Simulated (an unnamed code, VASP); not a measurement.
## GaAs in two plane-wave programs

Aim: how closely do two programs agree when they are given the same cell, functional and k mesh?

Program: the unnamed code. Level of theory: plane waves, with VASP 6.6.1 beside it; single point at r2SCAN and relaxation of cell and atoms at r2SCAN. Results are calculated unless marked as measured.

## (1) Set-up

Symmetry: F-43m, No. 216, cubic system. The conventional cell has a = 5.654 Å, b = 5.654 Å, c = 5.654 Å, α = 90.00°, β = 90.00°, γ = 90.00°. Nearest to Ga lie 4 As at 2.45 Å. Nearest to As lie 4 Ga at 2.45 Å. Farther neighbours are not listed.

## (2) the unnamed code: single point, r2SCAN

The unnamed code runs on its default PAW (the set named soft_2) files.

With cell and atoms fixed, the geometry can't cause a difference; cores, projectors, grids and the points listed under the comparison can.

input.yaml

```yaml
crystal:
  lattice:
    - [5.6537, 0.0, 0.0]
    - [0.0, 5.6537, 0.0]
    - [0.0, 0.0, 5.6537]
  atoms:
    - { symbol: Ga, position: [0.0, 0.0, 0.0] }
    - { symbol: Ga, position: [0.0, 0.5, 0.5] }
    - { symbol: Ga, position: [0.5, 0.0, 0.5] }
    - { symbol: Ga, position: [0.5, 0.5, 0.0] }
    - { symbol: As, position: [0.25, 0.25, 0.75] }
    - { symbol: As, position: [0.25, 0.75, 0.25] }
    - { symbol: As, position: [0.75, 0.75, 0.75] }
    - { symbol: As, position: [0.75, 0.25, 0.25] }
hamiltonian:
  xc: r2scan
  pseudopotentials: { kind: paw }
kpoints:
  mp_grid: { grid: [4, 4, 4] }
scf:
  occupations: { method: fermi_dirac, width: 0.05 }
  n_extra_bands: 6
output:
  forces: true
  stress: true
  eigenvalues: true
```

The run is started by

```bash
dft run input.yaml --threads 4 --pin off --max-ram 9216MiB --backend cpu --events-out ev --progress --plain --runs-dir out
```

Numbers of over 12 decimals in the logs are rounded to 6 here.

The log of the run:

```text
scf.n_extra_bands = 6 over 56 filled bands (N_el = 112.0): the run solves 62 bands
Engine: dft, aarch64-unknown-linux-gnu
Pseudopotentials: kind: paw
Pseudopotential: Ga, paw, valence charge 13, recommended cutoff 500 eV (meta_gga), Ga.paw
Pseudopotential: As, paw, valence charge 15, recommended cutoff 500 eV (meta_gga), As.paw
Functional definition: r2SCAN
  parameter k0 = 0.174
  parameter k1 = 0.065
  parameter a1 = 4.9479
  exchange = r2scan_x(k0 = k0, k1 = k1, a1 = a1)
  correlation = r2scan_c
Crystal: 8 atoms, lattice volume = 180.717 Å³
Basis set: ecut = 500 eV, 4625 PW (Γ), exchange–correlation on 180×180×180 points (64 copies of the dense FFT grid, shifted against one another)
Bands: 62, of which v1, the nominal top of the filled ones, is band 56 counted from 1 (55 counted from 0)
Symmetry: 96 space group operations
Space group: F-43m (ITA 216), of the structure as read, at distance tolerance 5.7e-5 Å
k-points: 10 of 64 (time reversal used)
Non-local potential: Ga, projectors of the file, l = 0: 2, l = 1: 2, l = 2: 3, l = 3: 1
Non-local potential: As, projectors of the file, l = 0: 2, l = 1: 2, l = 2: 3, l = 3: 1
PAW form: soft (Blöchl's): semilocal exchange-correlation on the pseudo side does not see the compensation charge
PAW frozen core: Ga, regenerated for the run's functional (the file was generated under x = pbe(κ = 0.804, μ = 0.219515), c = pbe(β = 0.066725))
PAW frozen core: As, regenerated for the run's functional (the file was generated under x = pbe(κ = 0.804, μ = 0.219515), c = pbe(β = 0.066725))
PAW one-centre angular grid: Ga, 590 points (default); XC on 160 Gauss nodes
PAW one-centre angular grid: As, 590 points (default); XC on 160 Gauss nodes
Initial density: superposition of atomic densities (neutral atoms: chi_scale 0, normalization atom), corrected by the library's trained network
Initial wavefunctions: pseudopotential atomic-orbital guess
Functional: x = r2scan, c = r2scan; τ floored in thin density (d = 2e-4 eV/Å³)
SCF iter   1: F=—  HF=-34622.974940 eV  |F-HF|=—  |Δ(HF+E_count)|=         —  Δρ=8.06e-3  dr2=4.40e-2  dr2_τ=1.77e-2  ethr=1.77e-3  ⟨swp⟩=5.8  Hψ=2141  notcnv=0
preconditioner: auto → Resta (q_TF=auto, 2.519 Å⁻¹)  ε∞=3.7  [insulator: Δε(μ)=0.949 eV  Ē_g=14.276 eV  σ=0.050 eV  W_gap=1.00  n_scr=56 (ndim 8)  ℏωp=23.4 eV  f_vac=0.088  D(μ)=0.00/eV (n_scr^D=0)  ε∞_Penn≈3.7]
SCF iter   2: F=—  HF=-34623.012278 eV  |F-HF|=—  |Δ(HF+E_count)|=   3.73e-2  Δρ=2.02e-3  dr2=4.55e-3  dr2_τ=1.56e-4  ethr=3.93e-5  ⟨swp⟩=2.0  Hψ=1356  notcnv=0  defer=14
SCF iter   3: F=—  HF=-34623.011704 eV  |F-HF|=—  |Δ(HF+E_count)|=   5.73e-4  Δρ=1.80e-3  dr2=2.59e-3  dr2_τ=1.32e-5  ethr=4.06e-6  ⟨swp⟩=2.0  Hψ=885  notcnv=0  defer=14
SCF iter   4: F=—  HF=-34623.012179 eV  |F-HF|=—  |Δ(HF+E_count)|=   4.74e-4  Δρ=2.81e-4  dr2=1.29e-4  dr2_τ=2.55e-6  ethr=2.31e-6  ⟨swp⟩=3.0  Hψ=1214  notcnv=0  defer=14
SCF iter   5: F=—  HF=-34623.012129 eV  |F-HF|=—  |Δ(HF+E_count)|=   4.99e-5  Δρ=1.03e-4  dr2=1.84e-5  dr2_τ=3.81e-7  ethr=1.15e-7  ⟨swp⟩=2.0  Hψ=1166  notcnv=0  defer=14
SCF iter   6: F=—  HF=-34623.012103 eV  |F-HF|=—  |Δ(HF+E_count)|=   2.58e-5  Δρ=3.78e-5  dr2=4.55e-6  dr2_τ=4.22e-8  ethr=1.64e-8  ⟨swp⟩=2.0  Hψ=966  notcnv=0  defer=14
SCF iter   7: F=—  HF=-34623.012104 eV  |F-HF|=—  |Δ(HF+E_count)|=   1.45e-6  Δρ=9.71e-6  dr2=2.93e-7  dr2_τ=1.61e-9  ethr=4.07e-9  ⟨swp⟩=2.0  Hψ=766  notcnv=0  defer=14
SCF iter   8: F=-34623.012104 eV  HF=-34623.012104 eV  |F-HF|=6.18e-10  |Δ(HF+E_count)|=   2.87e-9  Δρ=1.30e-6  dr2=4.90e-9  dr2_τ=3.19e-11  ethr=8.93e-11  ⟨swp⟩=8.2  Hψ=2679  notcnv=0
SCF 1 converged in 8 iterations: F = -34623.012104 eV  dr2 = 4.90e-9
  greatest PAW one-centre occupation: 0.999 electrons in one spin orbital (limit 2), on the As atom at site 7 (counted from 0), in its partial waves of l = 2
SCF converged after 8 iterations
Free energy (F): -34623.012104 eV
Harris-Foulkes:  -34623.012104 eV  (|F-HF|=6.18e-10)
Internal energy: -34623.012102 eV  (E = F + TS)
E sigma→0 (E₀):  -34623.012103 eV
Entropy (-TS):   -0.000002 eV (-0.000 meV/atom)
Fermi energy:    8.473872 eV
--- Per-component energies (eV) ---
  E_band       = -1324.362891
  E_kinetic    = 874.487278
  E_local      = -15676.978948  (includes V_loc(G=0)·N_el)
  E_nonlocal   = -971.565877
  E_hartree    = 7909.001500
  E_xc         = -546.581002
  E_vxc        = -575.858243  (∫ρ·V_xc dr)
  E_paw        = -15408.021834  (= ΣΔE_a)
  E_vpaw       = -822.502693  (= ΣTr[D̂ρ^β])
  E_aug_tail   = -0.000163  (compensation charges beyond the density's cutoff)
  E_vtau       = 30.058844  (kinetic-family band-sum trace: ∫τ·v_τ [+ j·A + Jᵃ·Aᵃ] dr)
  E_ewald      = -10794.911146
  E_core_change = -8.441910  (= ΣΔE_core)
  E_smearing   = -0.000002  (= −TS)
  E_closure    = 0.000000  (closes the sum)
  Σ components = -34623.012104   (vs F -34623.012104, Δ=0.00e0)
--- Forces (eV/Å), atoms counted from 1 ---
  atom   1  Ga     0.00000000    -0.00000000     0.00000000
  atom   2  Ga     0.00000000    -0.00000000     0.00000000
  atom   3  Ga     0.00000000    -0.00000000    -0.00000000
  atom   4  Ga     0.00000000    -0.00000000    -0.00000000
  atom   5  As    -0.00000000     0.00000000     0.00000000
  atom   6  As    -0.00000000     0.00000000    -0.00000000
  atom   7  As    -0.00000000     0.00000000     0.00000000
  atom   8  As    -0.00000000     0.00000000    -0.00000000
  max |Σ_I F_I| component: 2.06e-16 eV/Å
--- Stress (GPa, compression-positive) ---
        0.486605      -0.000000       0.000000
        0.000000       0.486605      -0.000000
        0.000000      -0.000000       0.486605
  P = ⅓ Tr σ = 0.4866 GPa (4.866 kbar)
--- Band table (eV; the first three rows and the last of 10) ---
  k-point 0: bands = [... 52 lower, 5.1620, 7.9383, 7.9383, 7.9383, 8.9540, 9.7013, 9.7013, 9.7013, ... 2 higher]
  k-point 1: bands = [... 52 lower, 5.4300, 6.0301, 7.2637, 7.2637, 9.6909, 10.5641, 10.6627, 10.8198, ... 2 higher]
  k-point 2: bands = [... 52 lower, 6.1921, 6.1921, 6.1921, 6.1921, 10.2167, 10.2167, 11.6051, 11.6051, ... 2 higher]
  k-point 9: bands = [... 52 lower, 6.7534, 6.7534, 6.7534, 6.7534, 9.3122, 9.3122, 9.3122, 9.3122, ... 2 higher]
```

Wall time 11 s (4 threads of Arm Neoverse N1, shared host); peak memory 0.88 GiB; 41 s of CPU time.

The run ends at a pressure of 0.49 GPa.

## (3) VASP: single point, r2SCAN

The same cell, functional, mesh and smearing now go to VASP, with its own data sets and cutoff.

Lines of VASP's logs that name or quote its potential files are left out.

run.py

```python
import numpy as np
from ase.calculators.vasp import Vasp
from ase.io import read
from ase.dft.bandgap import bandgap

atoms = read('GaAs.cif')

calc = Vasp(
    xc='r2scan',
    pp='PBE',
    prec='Accurate',
    encut=400,
    ediff=1e-06,
    nelm=100,
    ismear=-1,
    sigma=0.05,
    lreal=False,
    algo='Normal',
    lasph=True,
    nbands=44,
    lorbit=11,
    lwave=False,
    lcharg=False,
    kpar=2,
    isif=2,
    pp_version='64',
    setups={'Ga': '_d', 'As': ''},
    kpts=(4, 4, 4),
    gamma=True,
    txt='vasp.out',
)
atoms.calc = calc

print("energy (eV):", round(atoms.get_potential_energy(), 6))
print("Fermi level (eV):", round(calc.get_fermi_level(), 4))
print("forces (eV/A):")
print(np.round(atoms.get_forces(), 4))
print("stress (GPa, Voigt, tension positive):", np.round(atoms.get_stress() * 160.21766, 3))
gap, p1, p2 = bandgap(calc, direct=False)
print("gap on the mesh (eV):", round(gap, 4))
```

GaAs.cif

```cif
data_GaAs
_cell_length_a 5.65370000
_cell_length_b 5.65370000
_cell_length_c 5.65370000
_cell_angle_alpha 90.00000000
_cell_angle_beta 90.00000000
_cell_angle_gamma 90.00000000
_space_group_name_H-M_alt 'F-43m'
_space_group_name_Hall 'F -4 2 3'
_space_group_IT_number 216
loop_
_space_group_symop_operation_xyz
'x,y,z'
'y,-x,-z'
'-x,-y,z'
'-y,x,-z'
'x,-y,-z'
'y,x,z'
'-x,y,-z'
'-y,-x,z'
'z,x,y'
'-z,y,-x'
'z,-x,-y'
'-z,-y,x'
'-z,x,-y'
'z,y,x'
'-z,-x,y'
'z,-y,-x'
'y,z,x'
'-x,-z,y'
'-y,z,-x'
'x,-z,-y'
'-y,-z,x'
'x,z,y'
'y,-z,-x'
'-x,z,-y'
'x,y+1/2,z+1/2'
'y,-x+1/2,-z+1/2'
'-x,-y+1/2,z+1/2'
'-y,x+1/2,-z+1/2'
'x,-y+1/2,-z+1/2'
'y,x+1/2,z+1/2'
'-x,y+1/2,-z+1/2'
'-y,-x+1/2,z+1/2'
'z,x+1/2,y+1/2'
'-z,y+1/2,-x+1/2'
'z,-x+1/2,-y+1/2'
'-z,-y+1/2,x+1/2'
'-z,x+1/2,-y+1/2'
'z,y+1/2,x+1/2'
'-z,-x+1/2,y+1/2'
'z,-y+1/2,-x+1/2'
'y,z+1/2,x+1/2'
'-x,-z+1/2,y+1/2'
'-y,z+1/2,-x+1/2'
'x,-z+1/2,-y+1/2'
'-y,-z+1/2,x+1/2'
'x,z+1/2,y+1/2'
'y,-z+1/2,-x+1/2'
'-x,z+1/2,-y+1/2'
'x+1/2,y,z+1/2'
'y+1/2,-x,-z+1/2'
'-x+1/2,-y,z+1/2'
'-y+1/2,x,-z+1/2'
'x+1/2,-y,-z+1/2'
'y+1/2,x,z+1/2'
'-x+1/2,y,-z+1/2'
'-y+1/2,-x,z+1/2'
'z+1/2,x,y+1/2'
'-z+1/2,y,-x+1/2'
'z+1/2,-x,-y+1/2'
'-z+1/2,-y,x+1/2'
'-z+1/2,x,-y+1/2'
'z+1/2,y,x+1/2'
'-z+1/2,-x,y+1/2'
'z+1/2,-y,-x+1/2'
'y+1/2,z,x+1/2'
'-x+1/2,-z,y+1/2'
'-y+1/2,z,-x+1/2'
'x+1/2,-z,-y+1/2'
'-y+1/2,-z,x+1/2'
'x+1/2,z,y+1/2'
'y+1/2,-z,-x+1/2'
'-x+1/2,z,-y+1/2'
'x+1/2,y+1/2,z'
'y+1/2,-x+1/2,-z'
'-x+1/2,-y+1/2,z'
'-y+1/2,x+1/2,-z'
'x+1/2,-y+1/2,-z'
'y+1/2,x+1/2,z'
'-x+1/2,y+1/2,-z'
'-y+1/2,-x+1/2,z'
'z+1/2,x+1/2,y'
'-z+1/2,y+1/2,-x'
'z+1/2,-x+1/2,-y'
'-z+1/2,-y+1/2,x'
'-z+1/2,x+1/2,-y'
'z+1/2,y+1/2,x'
'-z+1/2,-x+1/2,y'
'z+1/2,-y+1/2,-x'
'y+1/2,z+1/2,x'
'-x+1/2,-z+1/2,y'
'-y+1/2,z+1/2,-x'
'x+1/2,-z+1/2,-y'
'-y+1/2,-z+1/2,x'
'x+1/2,z+1/2,y'
'y+1/2,-z+1/2,-x'
'-x+1/2,z+1/2,-y'
loop_
_atom_site_label
_atom_site_type_symbol
_atom_site_symmetry_multiplicity
_atom_site_Wyckoff_symbol
_atom_site_fract_x
_atom_site_fract_y
_atom_site_fract_z
_atom_site_occupancy
Ga1 Ga 4 a 0.0000000000 0.0000000000 0.0000000000 1
As1 As 4 d 0.2500000000 0.2500000000 0.7500000000 1
```

The projector-augmented-wave data sets are Ga_d and As (PBE family, release 64).

The run is started by

```bash
export ASE_VASP_COMMAND="mpirun -np 2 vasp_std"
python run.py
```

The log of the run:

```text
energy (eV): -108.197407
Fermi level (eV): 4.2053
forces (eV/A):
[[-0. -0.  0.]
 [-0.  0. -0.]
 [-0.  0. -0.]
 [-0. -0. -0.]
 [ 0.  0.  0.]
 [ 0. -0.  0.]
 [ 0. -0.  0.]
 [ 0.  0.  0.]]
stress (GPa, Voigt, tension positive): [-0.369 -0.369 -0.369  0.    -0.    -0.   ]
gap on the mesh (eV): 0.9959
```

The INCAR that ASE wrote:

```
ENCUT = 400.000000
SIGMA = 0.050000
EDIFF = 1.00e-06
ALGO = Normal
METAGGA = R2SCAN
PREC = Accurate
ISIF = 2
ISMEAR = -1
KPAR = 2
LORBIT = 11
NBANDS = 44
NELM = 100
LASPH = .TRUE.
LCHARG = .FALSE.
LWAVE = .FALSE.
LREAL = .FALSE.
```

The KPOINTS that ASE wrote:

```
KPOINTS created by Atomic Simulation Environment
0
Gamma
4 4 4
0 0 0
```

From OUTCAR (step 3):

```text
ion  position               nearest neighbor table
   1  0.000  0.000  0.000-   5 2.45   6 2.45   7 2.45   8 2.45
   2  0.000  0.500  0.500-   5 2.45   6 2.45   7 2.45   8 2.45
   3  0.500  0.000  0.500-   5 2.45   6 2.45   7 2.45   8 2.45
   4  0.500  0.500  0.000-   5 2.45   6 2.45   7 2.45   8 2.45
   5  0.250  0.250  0.750-   1 2.45   2 2.45   3 2.45   4 2.45
   6  0.250  0.750  0.250-   1 2.45   2 2.45   3 2.45   4 2.45
   7  0.750  0.750  0.750-   1 2.45   2 2.45   3 2.45   4 2.45
   8  0.750  0.250  0.250-   1 2.45   2 2.45   3 2.45   4 2.45

  LATTYP: Found a simple cubic cell.
 ALAT       =     5.6537000000

 Subroutine GETGRP returns: Found 24 space group operations
 (whereof 24 operations were pure point group operations)

The static configuration has the point symmetry T_d .

 Found     10 irreducible k-points:

   k-points           NKPTS =     10   k-points in BZ     NKDIM =     10   number of bands    NBANDS=     44

   dimension x,y,z NGX =    40 NGY =   40 NGZ =   40
   dimension x,y,z NGXF=    80 NGYF=   80 NGZF=   80

   ENCUT  =  400.0 eV  29.40 Ry    5.42 a.u.   9.22  9.22  9.22*2*pi/ulx,y,z

   NELECT =      72.0000    total number of electrons

 k-points in reciprocal lattice and weights: KPOINTS created by Atomic Simulation Env
   0.00000000  0.00000000  0.00000000       0.016
   0.25000000  0.00000000  0.00000000       0.094
   0.50000000  0.00000000  0.00000000       0.047
   0.25000000  0.25000000  0.00000000       0.188
   0.50000000  0.25000000  0.00000000       0.188
   0.50000000  0.50000000  0.00000000       0.047
   0.25000000  0.25000000  0.25000000       0.125
   0.50000000  0.25000000  0.25000000       0.188
   0.50000000  0.50000000  0.25000000       0.094
   0.50000000  0.50000000  0.50000000       0.016

 average (electrostatic) potential at core
       1 -71.2542       2 -71.2542       3 -71.2542       4 -71.2542       5 -54.9134
       6 -54.9134       7 -54.9134       8 -54.9134

 E-fermi :   4.2053

 k-point     1 :       0.0000    0.0000    0.0000
  band No.  band energies     occupation
    ...
     32       0.9038      2.00000
     33       0.9038      2.00000
     34       3.6796      1.99995
     35       3.6796      1.99995
     36       3.6796      1.99995
     37       4.6755      0.00016
     38       5.4367      0.00000
     39       5.4367      0.00000
     40       5.4367      0.00000
     41       5.6283      0.00000
    ...

 k-point     2 :       0.2500    0.0000    0.0000
  band No.  band energies     occupation
    ...
     32       1.1717      2.00000
     33       1.1717      2.00000
     34       1.7650      2.00000
     35       3.0049      2.00000
     36       3.0049      2.00000
     37       5.4253      0.00000
     38       6.2982      0.00000
     39       6.3917      0.00000
     40       6.5549      0.00000
     41       6.5549      0.00000
    ...

 k-point     3 :       0.5000    0.0000    0.0000
  band No.  band energies     occupation
    ...
     32       0.2452      2.00000
     33       1.9334      2.00000
     34       1.9334      2.00000
     35       1.9334      2.00000
     36       1.9334      2.00000
     37       5.9503      0.00000
     38       5.9503      0.00000
     39       7.3364      0.00000
     40       7.3364      0.00000
     41       8.6993      0.00000
    ...

  Total        0.4162341      0.4162341      0.4162341      0.0000000      0.0000000      0.0000000
  in kB        3.6902009      3.6902009      3.6902009      0.0000000      0.0000000      0.0000000
  external PRESSURE =       3.6902009 kB  Pullay stress =       0.0000000 kB

  energy-cutoff  :      400.00
  volume of cell :      180.72
      direct lattice vectors                 reciprocal lattice vectors
     5.653700000  0.000000000  0.000000000     0.176875321  0.000000000  0.000000000
     0.000000000  5.653700000  0.000000000     0.000000000  0.176875321  0.000000000
     0.000000000  0.000000000  5.653700000     0.000000000  0.000000000  0.176875321

 POSITION                                       TOTAL-FORCE (eV/Angst)
 -----------------------------------------------------------------------------------
      0.00000      0.00000      0.00000        -0.000000     -0.000000      0.000000
      0.00000      2.82685      2.82685        -0.000000      0.000000     -0.000000
      2.82685      0.00000      2.82685        -0.000000      0.000000     -0.000000
      2.82685      2.82685      0.00000        -0.000000     -0.000000     -0.000000
      1.41342      1.41342      4.24027         0.000000      0.000000      0.000000
      1.41342      4.24027      1.41342         0.000000     -0.000000      0.000000
      4.24027      4.24027      4.24027         0.000000     -0.000000      0.000000
      4.24027      1.41342      1.41342         0.000000      0.000000      0.000000
 -----------------------------------------------------------------------------------
    total drift:                               -0.000000     -0.000000     -0.000000

  FREE ENERGIE OF THE ION-ELECTRON SYSTEM (eV)
  ---------------------------------------------------
  free  energy   TOTEN  =      -108.1974083410 eV

  energy  without entropy=     -108.1974055032  energy(sigma->0) =     -108.19740692

 total charge
# of ion       s       p       d       tot
------------------------------------------
    1        0.847   0.796   9.999  11.642
    2        0.847   0.796   9.999  11.642
    3        0.847   0.796   9.999  11.642
    4        0.847   0.796   9.999  11.642
    5        1.203   1.641   0.032   2.876
    6        1.203   1.641   0.032   2.876
    7        1.203   1.641   0.032   2.876
    8        1.203   1.641   0.032   2.876
--------------------------------------------------
tot          8.200   9.748  40.125  58.073

[... 3 further parts left out ...]
```

## (4) Differences

Known differences besides the PAW data sets themselves: VASP keeps PBE cores, the unnamed code makes them for the functional; the data sets hold 112 valence electrons in the unnamed code (default PAW (the set named soft_2) files) and 72 in VASP; the cutoff is 500 eV in the unnamed code and 400 eV in VASP. Total energies have different zeros and are not compared.

Both answers:

```csv
quantity,unnamed code,VASP,difference
pressure (GPa),0.49,0.37,+0.12
gap on the k mesh (eV),1.016,0.996,+0.020
```

The unnamed code's pressure holds a Pulay correction of 0.04 GPa; VASP's holds none.

[end of part 1 of 2]

[Lines on the potential files, build, host, timing and source positions are cut from VASP's logs without a mark.]

[Logs are printed without paths, hosts, clocks, repeated set-up lines and the standing remarks that a program may print on its own settings, such as how far it seeks lower states.]

[Hosts, paths, dates, database ids (printed as entryN), source tags and the programs' standing remarks are cut or masked in the printed files.]
